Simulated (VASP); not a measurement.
# LuSb (Fm-3m) in VASP: notebook

The runs below take LuSb through single point, with PBEsol.

Program: VASP 6.6.1. These are calculated values, not measurements. Logs are shortened: lines on timing, memory, paths and dates and some standing lists are left out, and cuts for length are marked.

## 1. The structure

The structure is cubic, space group Fm-3m (No. 225). The conventional cell has a = 6.079 Å, b = 6.079 Å, c = 6.079 Å, α = 90.00°, β = 90.00°, γ = 90.00°. Around Lu (site symmetry m-3m) lie 6 Sb at 3.04 Å. Sb (site symmetry m-3m) is surrounded by 6 Lu at 3.04 Å.

The cell is a database's computed one.

## 2. Single point, PBEsol

Input file INCAR:

```
SYSTEM = LuSb
ALGO = Normal
EDIFF = 1E-6
ENCUT = 520
GGA = PS
ISIF = 2
ISMEAR = -1
LASPH = .True.
LCHARG = .False.
LREAL = .False.
LWAVE = .False.
NBANDS = 22
NELM = 80
PREC = Accurate
SIGMA = 0.1
```

Input file KPOINTS:

```
k-points
0
Gamma
  9 9 9
  0 0 0
```

Input file POSCAR:

```
LuSb
1.0
    0.0000000000      3.0393310000      3.0393310000
    3.0393310000      0.0000000000      3.0393310000
    3.0393310000      3.0393310000      0.0000000000
Lu Sb
1 1
Direct
    0.0000000000      0.0000000000      0.0000000000
    0.5000000000      0.5000000000      0.5000000000
```

Potentials or basis: VASP PAW PBE potentials, release 64 (Lu, Sb).

Run with:

```console
$ cat potpaw_PBE.64/Lu/POTCAR potpaw_PBE.64/Sb/POTCAR > POTCAR
$ mpirun -np 1 vasp_std > vasp.out
```

OUTCAR:

```text
SYSTEM = LuSb
   EDIFF = 1E-6
   ENCUT = 520
   GGA = PS
   ISIF = 2
   ISMEAR = -1
   LASPH = .True.
   LREAL = .False.
   NELM = 80
   PREC = Accurate

 ion  position               nearest neighbor table
   1  0.000  0.000  0.000-   2 3.04   2 3.04   2 3.04   2 3.04   2 3.04   2 3.04
   2  0.500  0.500  0.500-   1 3.04   1 3.04   1 3.04   1 3.04   1 3.04   1 3.04

  LATTYP: Found a face centered cubic cell.
 ALAT       =     6.0786620000

  Lattice vectors:

 A1 = (   0.0000000000,   3.0393310000,   3.0393310000)
 A2 = (   3.0393310000,   0.0000000000,   3.0393310000)
 A3 = (   3.0393310000,   3.0393310000,   0.0000000000)

Analysis of symmetry for initial positions (statically):
=====================================================================
 Subroutine PRICEL returns:
 Original cell was already a primitive cell.

 Routine SETGRP: Setting up the symmetry group for a
 face centered cubic supercell.

 Subroutine GETGRP returns: Found 48 space group operations
 (whereof 48 operations were pure point group operations)
 out of a pool of 48 trial point group operations.

The static configuration has the point symmetry O_h .

Analysis of symmetry for dynamics (positions and initial velocities):
=====================================================================
 Subroutine PRICEL returns:
 Original cell was already a primitive cell.

 Routine SETGRP: Setting up the symmetry group for a
 face centered cubic supercell.

 Subroutine GETGRP returns: Found 48 space group operations
 (whereof 48 operations were pure point group operations)
 out of a pool of 48 trial point group operations.

The dynamic configuration has the point symmetry O_h .

 Subroutine INISYM returns: Found 48 space group operations
 (whereof 48 operations are pure point group operations),
 and found     1 'primitive' translations

----------------------------------------------------------------------------------------

                                     Primitive cell

  volume of cell :      56.1518

  direct lattice vectors                    reciprocal lattice vectors
     0.000000000  3.039331000  3.039331000    -0.164509887  0.164509887  0.164509887
     3.039331000  0.000000000  3.039331000     0.164509887 -0.164509887  0.164509887
     3.039331000  3.039331000  0.000000000     0.164509887  0.164509887 -0.164509887

  length of vectors
     4.298263121  4.298263121  4.298263121     0.284939483  0.284939483  0.284939483

  position of ions in fractional coordinates (direct lattice)
     0.000000000  0.000000000  0.000000000
     0.500000000  0.500000000  0.500000000

  ion indices of the primitive-cell ions
   primitive index   ion index
                 1           1
                 2           2

----------------------------------------------------------------------------------------

 KPOINTS: k-points

Automatic generation of k-mesh.
 Grid dimensions read from file:
 generate k-points for:    9    9    9

 Generating k-lattice:

  Cartesian coordinates                     Fractional coordinates (reciprocal lattice)
    -0.018278876  0.018278876  0.018278876     0.111111111  0.000000000  0.000000000
     0.018278876 -0.018278876  0.018278876     0.000000000  0.111111111  0.000000000
     0.018278876  0.018278876 -0.018278876     0.000000000  0.000000000  0.111111111

  Length of vectors
     0.031659943  0.031659943  0.031659943

  Shift w.r.t. Gamma in fractional coordinates (k-lattice)
     0.000000000  0.000000000  0.000000000

 Subroutine IBZKPT returns following result:
 ===========================================

 Found     35 irreducible k-points:

 Following reciprocal coordinates:
            Coordinates               Weight
  0.000000  0.000000  0.000000      1.000000
  0.111111  0.000000  0.000000      8.000000
  0.222222  0.000000  0.000000      8.000000
  0.333333  0.000000  0.000000      8.000000
  0.444444  0.000000  0.000000      8.000000
  0.111111  0.111111  0.000000      6.000000
[... 16 lines left out ...]
 -0.333333  0.333333  0.000000     12.000000
  0.444444  0.444444  0.000000      6.000000
 [... further k-points ...]
   k-points           NKPTS =     35   k-points in BZ     NKDIM =     35   number of bands    NBANDS=     22
   number of dos      NEDOS =    301   number of ions     NIONS =      2
   total plane-waves  NPLWV =  32768
   dimension x,y,z NGX =    32 NGY =   32 NGZ =   32
   dimension x,y,z NGXF=    64 NGYF=   64 NGZF=   64
   ions per type =               1   1
   NGX,Y,Z   is equivalent  to a cutoff of  12.38, 12.38, 12.38 a.u.
   NGXF,Y,Z  is equivalent  to a cutoff of  24.75, 24.75, 24.75 a.u.
 SYSTEM =  LuSb
   PREC   = accura    normal or accurate (medium, high low for compatibility)
   ISTART =      0    job   : 0-new  1-cont  2-samecut
   ICHARG =      2    charge: 1-file 2-atom 10-const
   ISPIN  =      1    spin polarized calculation?
   LNONCOLLINEAR =      F non collinear calculations
   LSORBIT =      F    spin-orbit coupling
   LASPH  =      T    aspherical Exc in radial PAW
   ENCUT  =  520.0 eV  38.22 Ry    6.18 a.u.   7.99  7.99  7.99*2*pi/ulx,y,z
   NELM   =     80;   NELMIN=  2; NELMDL= -5     # of ELM steps
   EDIFF  = 0.1E-05   stopping-criterion for ELM
   LREAL  =      F    real-space projection
   EDIFFG = 0.1E-04   stopping-criterion for IOM
   NSW    =      0    number of steps for IOM
   IBRION =     -1    ionic relax: 0-MD 1-quasi-New 2-CG
   NFREE  =      0    steps in history (QN), initial steepest desc. (CG)
   ISIF   =      2    stress and relaxation
   ISYM   =      2    0-nonsym 1-usesym 2-fastsym
   POTIM  = 0.5000    time-step for ionic-motion
   TEBEG  =    0.0;   TEEND  =   0.0 temperature during run
   PSTRESS=    0.0 pullay stress
   NELECT =      30.0000    total number of electrons
   NUPDOWN=      -1.0000    fix difference up-down
   EMIN   =  10.00;   EMAX   =-10.00  energy-range for DOS
   EFERMI =   0.00;   METHOD = LEGACY
   ISMEAR =    -1;   SIGMA  =   0.10  broadening in eV -4-tet -1-fermi 0-gaus
   EFERMI_NEDOS =   21; number of points for ismear=-14 and -15
   IALGO  =     38    algorithm
   IMIX   =      4    mixing-type and parameters
     AMIX     =   0.40;   BMIX     =  1.00
     AMIX_MAG =   1.60;   BMIX_MAG =  1.00
  volume/ion in A,a.u.               =      28.08       189.47
  Fermi-wavevector in a.u.,A,eV,Ry     =   1.328395  2.510303 24.009295  1.764633
  Thomas-Fermi vector in A             =   2.457636
   LORBIT       =      0    0 simple, 1 ext, 2 COOP (PROOUT), +10 PAW based schemes
   GGA     = PS    functional components
   LHFCALC =     F    Hartree Fock is set to
   AEXX    =    0.0000 exact exchange contribution
   IVDW    =     0    specifies the selected vdW correction
   LEPSILON=     F    determine dielectric tensor
   LRPA    =     F    only Hartree local field effects (RPA)
 non-spin polarized calculation
  energy-cutoff  :      520.00
  volume of cell :       56.15
 maximum number of plane-waves:      1528
   NGX = 15   NGY = 15   NGZ = 15

 number of electron      30.0000010 magnetization

 Free energy of the ion-electron system (eV)
  ---------------------------------------------------
  ext. energy  EPLUGINS =         0.00000000
  ---------------------------------------------------
  free energy    TOTEN  =       -11.53983933 eV

  energy without entropy =      -11.52834746  energy(sigma->0) =      -11.53409340

 E-fermi :   4.8081     XC(G=0): -10.4164

 val. band max:        4.5960445855   @ k =   0.3333   0.3333   0.0000
 cond. band min:       4.8241227495   @ k =   0.1111   0.0000   0.0000
 fundamental gap:      0.2280781640
 Fermi energy:         4.8080529176

 k-point     1 :       0.0000    0.0000    0.0000
  band No.  band energies     occupation
      1     -51.7965      2.00000
      2     -22.4376      2.00000
      3     -22.4376      2.00000
      4     -22.4376      2.00000
      5      -5.6058      2.00000
      6      -0.5051      2.00000
[... 14 lines left out ...]
     21       8.3443      0.00000
     22      11.4978      0.00000

 k-point     2 :       0.1111    0.0000    0.0000
  band No.  band energies     occupation
      1     -51.7964      2.00000
      2     -22.4448      2.00000
      3     -22.4379      2.00000
      4     -22.4379      2.00000
      5      -5.4625      2.00000
      6      -0.5063      2.00000
[... 14 lines left out ...]
     21       9.3358      0.00000
     22      11.9216      0.00000

 k-point     3 :       0.2222    0.0000    0.0000
  band No.  band energies     occupation
      1     -51.7961      2.00000
      2     -22.4628      2.00000
      3     -22.4388      2.00000
      4     -22.4388      2.00000
      5      -5.0560      2.00000
      6      -0.5085      2.00000
[... 14 lines left out ...]
     21      10.7590      0.00000
     22      12.3387      0.00000

 k-point     4 :       0.3333    0.0000    0.0000
  band No.  band energies     occupation
      1     -51.7957      2.00000
      2     -22.4832      2.00000
      3     -22.4398      2.00000
      4     -22.4398      2.00000
      5      -4.4757      2.00000
      6      -0.5048      2.00000
[... 14 lines left out ...]
     21      10.4151      0.00000
     22      12.7376      0.00000

 k-point     5 :       0.4444    0.0000    0.0000
  band No.  band energies     occupation
      1     -51.7954      2.00000
      2     -22.4964      2.00000
      3     -22.4404      2.00000
      4     -22.4404      2.00000
      5      -3.9635      2.00000
      6      -0.4830      2.00000
[... 14 lines left out ...]
     21      10.7657      0.00000
     22      12.5279      0.00000

 k-point     6 :       0.1111    0.1111    0.0000
  band No.  band energies     occupation
      1     -51.7964      2.00000
      2     -22.4433      2.00000
      3     -22.4400      2.00000
      4     -22.4400      2.00000
      5      -5.4188      2.00000
      6      -0.5024      2.00000
[... 14 lines left out ...]
     21       9.9664      0.00000
     22      12.0686      0.00000

 k-point     7 :       0.2222    0.1111    0.0000
  band No.  band energies     occupation
      1     -51.7961      2.00000
      2     -22.4569      2.00000
      3     -22.4422      2.00000
      4     -22.4402      2.00000
      5      -5.1123      2.00000
      6      -0.5043      2.00000
[... 324 lines left out ...]
      6      -0.4937      2.00000
[... 14 lines left out ...]
     21      10.0826      0.00000
     22      14.3490      0.00000

 k-point    21 :       0.4444    0.3333    0.0000
  band No.  band energies     occupation
      1     -51.7951      2.00000
      2     -22.4824      2.00000
      3     -22.4577      2.00000
      4     -22.4548      2.00000
      5      -4.1746      2.00000
      6      -0.4944      2.00000
[... 14 lines left out ...]
     21      10.0240      0.00000
     22      13.9467      0.00000

 k-point    22 :      -0.4444    0.3333    0.0000
  band No.  band energies     occupation
      1     -51.7950      2.00000
      2     -22.4829      2.00000
      3     -22.4660      2.00000
      4     -22.4526      2.00000
      5      -3.9545      2.00000
      6      -0.4950      2.00000
[... 14 lines left out ...]
     21      10.3854      0.00000
     22      13.4315      0.00000

 k-point    23 :      -0.3333    0.3333    0.0000
  band No.  band energies     occupation
      1     -51.7950      2.00000
      2     -22.4767      2.00000
      3     -22.4740      2.00000
      4     -22.4478      2.00000
      5      -3.8686      2.00000
      6      -0.4942      2.00000
[... 14 lines left out ...]
     21      10.7068      0.00000
     22      13.1651      0.00000

 k-point    24 :       0.4444    0.4444    0.0000
  band No.  band energies     occupation
      1     -51.7949      2.00000
      2     -22.4870      2.00000
      3     -22.4580      2.00000
      4     -22.4580      2.00000
      5      -4.1296      2.00000
      6      -0.4951      2.00000
[... 14 lines left out ...]
     21      10.1765      0.00000
     22      15.4146      0.00000

 [... further k-points ...]
[... 5 lines left out ...]
  --------------------------------------------------------------------------------------
  -------------------------------------------------------------------------------------
  Total       -0.7939748     -0.7939748     -0.7939748     -0.0000000     -0.0000000      0.0000000
  in kB      -22.6544381    -22.6544381    -22.6544381     -0.0000000     -0.0000000      0.0000000
  external PRESSURE =     -22.6544381 kB  Pullay stress =       0.0000000 kB

 VOLUME and BASIS-vectors are now :
 -----------------------------------------------------------------------------
  energy-cutoff  :      520.00
  volume of cell :       56.15
      direct lattice vectors                 reciprocal lattice vectors
     0.000000000  3.039331000  3.039331000    -0.164509887  0.164509887  0.164509887
     3.039331000  0.000000000  3.039331000     0.164509887 -0.164509887  0.164509887
     3.039331000  3.039331000  0.000000000     0.164509887  0.164509887 -0.164509887

 POSITION                                       TOTAL-FORCE (eV/Angst)
 -----------------------------------------------------------------------------------
      0.00000      0.00000      0.00000         0.000000      0.000000      0.000000
      3.03933      3.03933      3.03933        -0.000000     -0.000000     -0.000000
 -----------------------------------------------------------------------------------
    total drift:                                0.000000     -0.000000     -0.000000

  FREE ENERGIE OF THE ION-ELECTRON SYSTEM (eV)
  ---------------------------------------------------
  free  energy   TOTEN  =       -11.5398393347 eV

  energy  without entropy=      -11.5283474596  energy(sigma->0) =      -11.53409340
```

Wall time 29 s (1 thread of Intel Xeon Platinum 8259CL at 2.50GHz (Skylake/Cascade Lake), shared host); peak memory 0.21 GiB.

What came out:

| Quantity | Value |
| --- | --- |
| Free energy | -11.5398 eV |
| Pressure | -2.3 GPa |
| Band gap on the k mesh | none (metal or under the smearing width) |

Levels at points of the mesh, in eV from the Fermi level:
```tsv
k point	band 11	band 12	band 13	band 14	band 15	band 16	band 17	band 18	band 19	band 20
(0.00, 0.00, 0.00)	-5.27	-5.27	0.83	0.83	0.83	1.17	1.17	1.17	1.91	1.91
```

Caveat: the PAW data sets were made with another functional, which shifts forces and pressure a little.

(Part 1 of 2 ends here.)
